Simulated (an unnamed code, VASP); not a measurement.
# Cross-check of Zr48O95 (V_O1) between VASP and the unnamed code

Aim: how closely do two programs agree when they are given the same cell, functional and k mesh? Of the first pair: The structure shown is the start of the unnamed-code relaxation below; VASP solves that cell, so the two are compared at the walk's first step.

Calculated with the unnamed code; plane waves, with VASP 6.6.1 beside it; PBEsol.

**1. The structure**

The cell holds 143 atoms: 48 Zr and 95 O. Its edges and angles: a = 10.513 Å, b = 11.386 Å, c = 15.211 Å, α = 90.0°, β = 90.0°, γ = 62.5°. It derives from ZrO2 (ZrO2 (Pca2_1)). Nearest the centre at fractional (0.449, 0.466, 0.535): Zr12 at 2.07 Å, Zr10 at 2.18 Å, Zr39 at 2.18 Å, O112 at 2.56 Å, O116 at 2.71 Å, O68 at 2.71 Å, O118 at 2.78 Å, O73 at 2.80 Å.

**2. The unnamed code: relaxation, PBEsol**

The unnamed code runs on its default PAW (the set named soft_2) files.

The two programs are compared at the cell with which this relaxation starts, whose forces are those of its first step.

input.yaml reads:

```yaml
crystal:
  lattice:
    - [5.25657752, 0.0, 0.0]
    - [5.25657752, 10.10017554, 0.0]
    - [0.0, 0.0, 5.07048323]
  atoms:
    - { symbol: Zr, position: [0.164979, 0.866385, 0.747311] }
    - { symbol: Zr, position: [0.664979, 0.366385, 0.747311] }
    - { symbol: Zr, position: [0.39775, 0.133615, 0.747311] }
    - { symbol: Zr, position: [0.89775, 0.633615, 0.747311] }
    - { symbol: Zr, position: [0.335021, 0.633615, 0.247311] }
    - { symbol: Zr, position: [0.835021, 0.133615, 0.247311] }
    - { symbol: Zr, position: [0.10225, 0.366385, 0.247311] }
    - { symbol: Zr, position: [0.60225, 0.866385, 0.247311] }
    - { symbol: O, position: [0.001185, 0.230892, 0.500001] }
    - { symbol: O, position: [0.501185, 0.730892, 0.500001] }
    - { symbol: O, position: [0.402222, 0.964963, 0.608688] }
    - { symbol: O, position: [0.902222, 0.464963, 0.608688] }
    - { symbol: O, position: [0.332149, 0.535037, 0.608688] }
    - { symbol: O, position: [0.832149, 0.035037, 0.608688] }
    - { symbol: O, position: [0.462969, 0.269108, 0.500001] }
    - { symbol: O, position: [0.962969, 0.769108, 0.500001] }
    - { symbol: O, position: [0.167851, 0.964963, 0.108688] }
    - { symbol: O, position: [0.667851, 0.464963, 0.108688] }
    - { symbol: O, position: [0.498815, 0.269108, 1.0e-06] }
    - { symbol: O, position: [0.998815, 0.769108, 1.0e-06] }
    - { symbol: O, position: [0.097778, 0.535037, 0.108688] }
    - { symbol: O, position: [0.597778, 0.035037, 0.108688] }
    - { symbol: O, position: [0.037031, 0.230892, 1.0e-06] }
    - { symbol: O, position: [0.537031, 0.730892, 1.0e-06] }
  supercell: [2, 1, 3]
  defects: [{ vacancy: 35 }]
basis:
  ecutwfc: 420
  xc_grid: 2
hamiltonian:
  xc: pbesol
kpoints:
  mp_grid: { grid: [1, 1, 1] }
scf:
  occupations: { method: fixed }
  max_iter: 60
output:
  forces: true
  charged_corrections:
    epsilon: [5.42, 5.73, 5.43]
    static_epsilon: [22.57, 28.82, 27.19]
    defect_position: [0.449356, 0.46632, 0.53537]
relax:
  f_tol: 0.02
  max_steps: 60
  random_displacement: { amplitude: 0.05, seed: 8597 }
checkpoint:
  write: "../q0.relax.run"
  compress: false
  write_wavefunctions: true
  write_every: 100000
```

Command:

```console
$ dft run input.yaml --threads 32 --pin off --max-ram 131891MiB --backend cuda --events-out ev --progress --plain --runs-dir out
```

Numbers of over 12 decimals in the logs are rounded to 6 here.

Log:

```text
Engine: dft, aarch64-unknown-linux-gnu
Pseudopotentials: kind: paw
Pseudopotential: Zr, paw, valence charge 12, recommended cutoff 420 eV (normal), Zr.paw
Pseudopotential: O, paw, valence charge 6, recommended cutoff 420 eV (normal), O.paw
Functional definition: PBEsol
  exchange = pbesol_x
  correlation = pbesol_c
[...]
Crystal: 143 atoms, lattice volume = 1615.223 Å³
Basis set: ecut = 420 eV, 31607 PW (Γ), exchange–correlation on 144×160×216 points (8 copies of the dense FFT grid, shifted against one another)
Bands: 716, of which v1, the nominal top of the filled ones, is band 573 counted from 1 (572 counted from 0)
Symmetry: 1 space group operations
k-points: 1
Non-local potential: Zr, projectors of the file, l = 0: 3, l = 1: 2, l = 2: 2, l = 3: 2
Non-local potential: O, projectors of the file, l = 0: 2, l = 1: 2, l = 2: 1
PAW form: soft (Blöchl's): semilocal exchange-correlation on the pseudo side does not see the compensation charge
PAW frozen core: Zr, regenerated for the run's functional, and the local potential with it (the file was generated under x = pbe(κ = 0.804, μ = 0.219515), c = pbe(β = 0.066725))
PAW frozen core: O, regenerated for the run's functional, and the local potential with it (the file was generated under x = pbe(κ = 0.804, μ = 0.219515), c = pbe(β = 0.066725))
PAW one-centre angular grid: Zr, 590 points (default); XC on 64 Gauss nodes
PAW one-centre angular grid: O, 110 points (default); XC on 64 Gauss nodes
Initial density: superposition of atomic densities (neutral atoms: chi_scale 0, normalization atom), corrected by the library's trained network
Initial wavefunctions: pseudopotential atomic-orbital guess
[...]
Functional: x = pbesol(κ = 0.804, μ = 0.123457), c = pbesol(β = 0.046)
SCF iter   1: F=—  HF=-251708.182445 eV  |Δ(HF+E_count)|=         —  Δρ=1.81e-2  dr2=4.57e0  Hψ=2185
preconditioner: auto → Resta (q_TF=auto, 2.577 Å⁻¹)  ε∞=4.3  [insulator: Δε(μ)=1.271 eV  Ē_g=16.588 eV  n_scr=480 (ndim 8)  ℏωp=29.9 eV  f_vac=0.001  ε∞_Penn≈4.3]
SCF iter   2: F=—  HF=-251707.128588 eV  |Δ(HF+E_count)|=    1.05e0  Δρ=4.90e-3  dr2=2.72e-1  Hψ=1158
[...]
SCF iter   7: F=-251707.075838 eV  HF=-251707.075839 eV  |Δ(HF+E_count)|=   2.12e-5  Δρ=1.94e-5  dr2=5.81e-6  Hψ=1867
SCF 1 converged in 7 iterations: F = -251707.075838 eV  dr2 = 5.81e-6
  greatest PAW one-centre occupation: 0.996 electrons in one spin orbital (limit 2), on the Zr atom at site 5 (counted from 0), in its partial waves of l = 0
relax step   1: F+E_penalty+E_count = -251707.07583850 eV  Δ(F+E_penalty+E_count) = +0.000e0 eV  max|allowed force component| = 1.902e0 eV/Å  Δτ_max = 0.0000 Å  (7 SCF iters, dr2 threshold 1.00e-5 eV, accepted)
[... from here on, the SCF cycles and remarks between the steps are left out ...]
relax step   2: F+E_penalty+E_count = -251709.05462614 eV  Δ(F+E_penalty+E_count) = -1.979e0 eV  max|allowed force component| = 8.887e-1 eV/Å  Δτ_max = 0.1117 Å  (6 SCF iters, dr2 threshold 1.00e-4 eV, accepted)
relax step   3: F+E_penalty+E_count = -251709.86838967 eV  Δ(F+E_penalty+E_count) = -8.138e-1 eV  max|allowed force component| = 1.454e-1 eV/Å  Δτ_max = 0.0780 Å  (6 SCF iters, dr2 threshold 4.94e-5 eV, accepted)
relax step   4: F+E_penalty+E_count = -251709.88039810 eV  Δ(F+E_penalty+E_count) = -1.201e-2 eV  max|allowed force component| = 1.520e-1 eV/Å  Δτ_max = 0.0169 Å  (6 SCF iters, dr2 threshold 1.32e-6 eV, accepted)
relax step   5: F+E_penalty+E_count = -251709.88029344 eV  Δ(F+E_penalty+E_count) = +1.047e-4 eV  max|allowed force component| = 1.324e-1 eV/Å  Δτ_max = 0.0313 Å  (6 SCF iters, dr2 threshold 1.44e-6 eV, rejected (line search))
relax step   6: F+E_penalty+E_count = -251709.88039867 eV  Δ(F+E_penalty+E_count) = -5.681e-7 eV  max|allowed force component| = 1.521e-1 eV/Å  Δτ_max = 0.0000 Å  (8 SCF iters, accepted)
relax step   7: F+E_penalty+E_count = -251709.88029178 eV  Δ(F+E_penalty+E_count) = +1.069e-4 eV  max|allowed force component| = 1.326e-1 eV/Å  Δτ_max = 0.0313 Å  (5 SCF iters, dr2 threshold 2.31e-5 eV, rejected (line search))
relax step   8: F+E_penalty+E_count = -251709.88659298 eV  Δ(F+E_penalty+E_count) = -6.194e-3 eV  max|allowed force component| = 1.813e-2 eV/Å  Δτ_max = 0.0156 Å  (7 SCF iters, accepted)
[...]
NSCF: frozen V_eff on 1 k-points
the band table was solved once a step of the walk had ended and its energy, with any forces and stress, was formed, with the checks that follow a solve (3223 applications of the Hamiltonian). They found nothing against the state; the energy, forces and stress were not computed again (output.eigenvalues in the input reference)
SCF converged after 7 iterations
Free energy (F): -251709.886593 eV
Harris-Foulkes:  -251709.886593 eV  (|F-HF|=5.88e-9)
Internal energy: -251709.886593 eV  (E = F + TS)
E sigma→0 (E₀):  -251709.886593 eV
Fermi energy:    13.856854 eV
--- Per-component energies (eV) ---
  E_band       = -3643.914920
  E_kinetic    = 32774.140409
  E_local      = -56697.007486  (includes V_loc(G=0)·N_el)
  E_nonlocal   = 8294.955913
  E_hartree    = 18687.499035
  E_xc         = -14734.031814
  E_vxc        = -18164.052798  (∫ρ·V_xc dr)
  E_paw        = -153620.495296  (= ΣΔE_a)
  E_vpaw       = -7227.185213  (= ΣTr[D̂ρ^β])
  E_aug_tail   = 0.235735  (compensation charges beyond the density's cutoff)
  E_ewald      = -86426.490022
  E_core_change = 11.306932  (= ΣΔE_core)
  E_smearing   = -0.000000  (= −TS)
  E_closure    = -0.000000  (closes the sum)
  Σ components = -251709.886593   (vs F -251709.886593, Δ=0.00e0)
--- Forces (eV/Å), atoms counted from 1 ---
  atom   1  Zr     0.00304355     0.00126546    -0.00020440
  atom   2  Zr     0.00088546    -0.00078754     0.00038098
  atom   3  Zr     0.00377106    -0.00312309     0.00090382
  atom   4  Zr    -0.00162520    -0.00037417    -0.00424485
  atom   5  Zr    -0.00162432     0.00301007    -0.00197289
  atom   6  Zr    -0.00110418     0.00070989     0.00053535
  [... 137 more lines of this table ...]
  max |Σ_I F_I| component: 1.03e-5 eV/Å
--- Band table (eV) ---
  k-point 0: bands = ["-36.2719", "-36.2579", "-36.2534", "-36.2499", "-36.2496", "-36.2420", "-36.2368", "-36.2352", "-36.2345", "-36.2300", "-36.2286", "-36.2273", "-36.2247", "-36.2242", "-36.2226"
--- Relaxed structure (8 steps of the walk, 6 accepted, 0 SCFs on fresh bases) ---
  F+E_penalty+E_count = -251709.88659298 eV   max|allowed force component| = 1.813e-2 eV/Å
  atoms:
    - { symbol: Zr, position: [0.083080, 0.865889, 0.249669] }
    - { symbol: Zr, position: [0.333786, 0.365521, 0.248598] }
    - { symbol: Zr, position: [0.200010, 0.133333, 0.249071] }
    - { symbol: Zr, position: [0.449432, 0.633706, 0.249283] }
    - { symbol: Zr, position: [0.168280, 0.633629, 0.082665] }
    - { symbol: Zr, position: [0.418121, 0.133773, 0.082113] }
  [... 137 more lines of this table ...]
```

The job ended after 7.5 s (1 × NVIDIA GB200 with 32 threads of Arm Neoverse V2, shared host; peak memory 1.9 GiB).

**3. VASP: single point, PBEsol, start cell, pair 1**

The same cell, functional and mesh now go to VASP, with its own data sets.

Lines of VASP's logs that name or quote its potential files are left out.

INCAR reads:

```
SYSTEM = Zr48O95
PREC = Accurate
ENCUT = 520
EDIFF = 1E-06
NELM = 120
ISMEAR = 0
SIGMA = 0.01
LREAL = Auto
ALGO = Normal
GGA = PS
NBANDS = 673
LASPH = .TRUE.
LORBIT = 11
LWAVE = .FALSE.
LCHARG = .FALSE.
ISIF = 2
GGA_COMPAT = .FALSE.
EFERMI = MIDGAP
```

POSCAR reads:

```
Zr48O95
1.0
   10.5131550464      0.0000000000      0.0000000000
    5.2565775232     10.1001755432      0.0000000000
    0.0000000000      0.0000000000     15.2114496879
Zr O
48 95
Direct
    0.0840057491      0.8636483557      0.2463933469
    0.3341460271      0.3635580376      0.2463933469
[... 1 atom line left out ...]
    0.4534507624      0.6334543368      0.2502062642
[... 4 atom lines left out ...]
    0.0848006476      0.8643414129      0.5852828089
    0.3305682881      0.3665282830      0.5854800287
[... 1 atom line left out ...]
    0.4515890533      0.6362265658      0.5820615511
    0.1709698363      0.6347414431      0.4173829668
    0.4186815808      0.1372253377      0.4166598273
[... 1 atom line left out ...]
    0.3035091126      0.8652324866      0.4128469100
[... 4 atom lines left out ...]
    0.1637659103      0.6383057376      0.7485151142
[... 12 atom lines left out ...]
    0.8332095754      0.3696965448      0.5806810121
    0.6964454533      0.1339580678      0.5795634329
    0.9471490941      0.6318702059      0.5799578726
    0.6654319523      0.6354345004      0.4127811700
    0.9223161186      0.1309878224      0.4144246689
    0.5563360560      0.3639540703      0.4149505885
[... 5 atom lines left out ...]
    0.6682409615      0.6328602877      0.7523280315
[... 1 atom line left out ...]
    0.5505384114      0.3709836511      0.7487123340
[... 18 atom lines left out ...]
    0.2463452262      0.7343436724      0.5015958476
[... 1 atom line left out ...]
    0.1670230926      0.5305848376      0.5349917442
[... 1 atom line left out ...]
    0.2306755512      0.2657379556      0.4983745899
    0.4826436834      0.7694915763      0.5031078666
[... 1 atom line left out ...]
    0.3293641091      0.4690017495      0.3702474199
    0.2449518890      0.2725695200      0.3319210268
    0.5010705862      0.7684024864      0.3302117880
    0.0510653452      0.5309808703      0.3677493017
[... 2 atom lines left out ...]
    0.2656292555      0.7307793779      0.3307377077
[... 9 atom lines left out ...]
    0.3317180261      0.4629622505      0.7048637848
    0.2546755780      0.2666290292      0.6670633114
    0.4955020720      0.7734519035      0.6656170324
    0.0525239637      0.5366243366      0.7033517659
[... 2 atom lines left out ...]
    0.2689789204      0.7273140916      0.6687068102
[... 16 atom lines left out ...]
    0.4996498766      0.2281148471      0.5021875072
[... 1 atom line left out ...]
    0.6986548800      0.9658247976      0.5391333613
[... 1 atom line left out ...]
    0.6660314707      0.5322679766      0.5336769451
[... 1 atom line left out ...]
    0.7264477735      0.2723715037      0.4992292093
    0.9766369271      0.7722638054      0.4989005095
[... 1 atom line left out ...]
    0.8355240760      0.4649424141      0.3726797982
    0.7443768023      0.2699953073      0.3340904453
[... 1 atom line left out ...]
    0.5476508560      0.5397925983      0.3697215003
[... 1 atom line left out ...]
    0.5170644183      0.2277188144      0.3319210268
[... 10 atom lines left out ...]
    0.8364402620      0.4667245614      0.7009193876
    0.7511408575      0.2718764628      0.6683123705
    0.9985860631      0.7734519035      0.6654198126
    0.5494892296      0.5382084674      0.7048637848
[... 1 atom line left out ...]
    0.5228861190      0.2267287326      0.6675234911
    0.7632748547      0.7340466478      0.6669975714
```

KPOINTS reads:

```
Automatic mesh
0
Gamma
1 1 1
0 0 0
```

PAW data sets: Zr_sv and O (PBE family, release 64).

Command:

```console
$ export OMP_NUM_THREADS=3
$ mpirun -np 1 vasp_gam
```

Log:

```text
[banner, memory and clock lines left out]
running    1 mpi-ranks, on    1 nodes
[...]
Offloading initialized ...    1 GPUs detected
[...]
|                                                                             |
|               ----> ADVICE to this user running VASP <----                  |
|                                                                             |
|     You enforced a specific xc type in the INCAR file but a different       |
|     [... a line on the potential file left out ...]
|     I HOPE YOU KNOW WHAT YOU ARE DOING!                                     |
|                                                                             |

 LDA part: xc-table for (Slater+PW92), standard interpolation
 POSCAR, INCAR and KPOINTS ok, starting setup
[...]
entering main loop
       N       E                     dE             d eps       ncg     rms          rms(c)
DAV:   1     0.173099160560E+05    0.17310E+05   -0.72266E+05  1362   0.185E+03
DAV:   2     0.423012631991E+03   -0.16887E+05   -0.16162E+05  1611   0.564E+02
DAV:   3    -0.155556222581E+04   -0.19786E+04   -0.19657E+04  1595   0.192E+02
DAV:   4    -0.167908970548E+04   -0.12353E+03   -0.12337E+03  2164   0.401E+01
[...]
DAV:  14    -0.142629006016E+04    0.19430E-04   -0.21737E-04  1612   0.209E-02    0.199E-02
DAV:  15    -0.142629006077E+04   -0.61067E-06   -0.53173E-05  1588   0.947E-03    0.106E-02
DAV:  16    -0.142629006063E+04    0.14415E-06   -0.83213E-06  1340   0.422E-03
   1 F= -.14262901E+04 E0= -.14262901E+04  d E =0.000000E+00
```

From OUTCAR (step 3):

```text
  FREE ENERGIE OF THE ION-ELECTRON SYSTEM (eV)
  ---------------------------------------------------
  free  energy   TOTEN  =     -1426.2900606302 eV

  energy  without entropy=    -1426.2900606302  energy(sigma->0) =    -1426.29006063
```

The run ends at a pressure of 0.92 GPa, with forces up to 2.2 eV/Å.

[end of part 1 of 2]

[Lines on the potential files, build, host, timing and source positions are cut from VASP's logs without a mark.]

[Logs are printed without paths, hosts, clocks, repeated set-up lines and the standing remarks that a program may print on its own settings, such as how far it seeks lower states.]

[Hosts, paths, dates, database ids (printed as entryN), source tags and the programs' standing remarks are cut or masked in the printed files.]

[VASP runs that did not converge can be left out without a line of their own.]
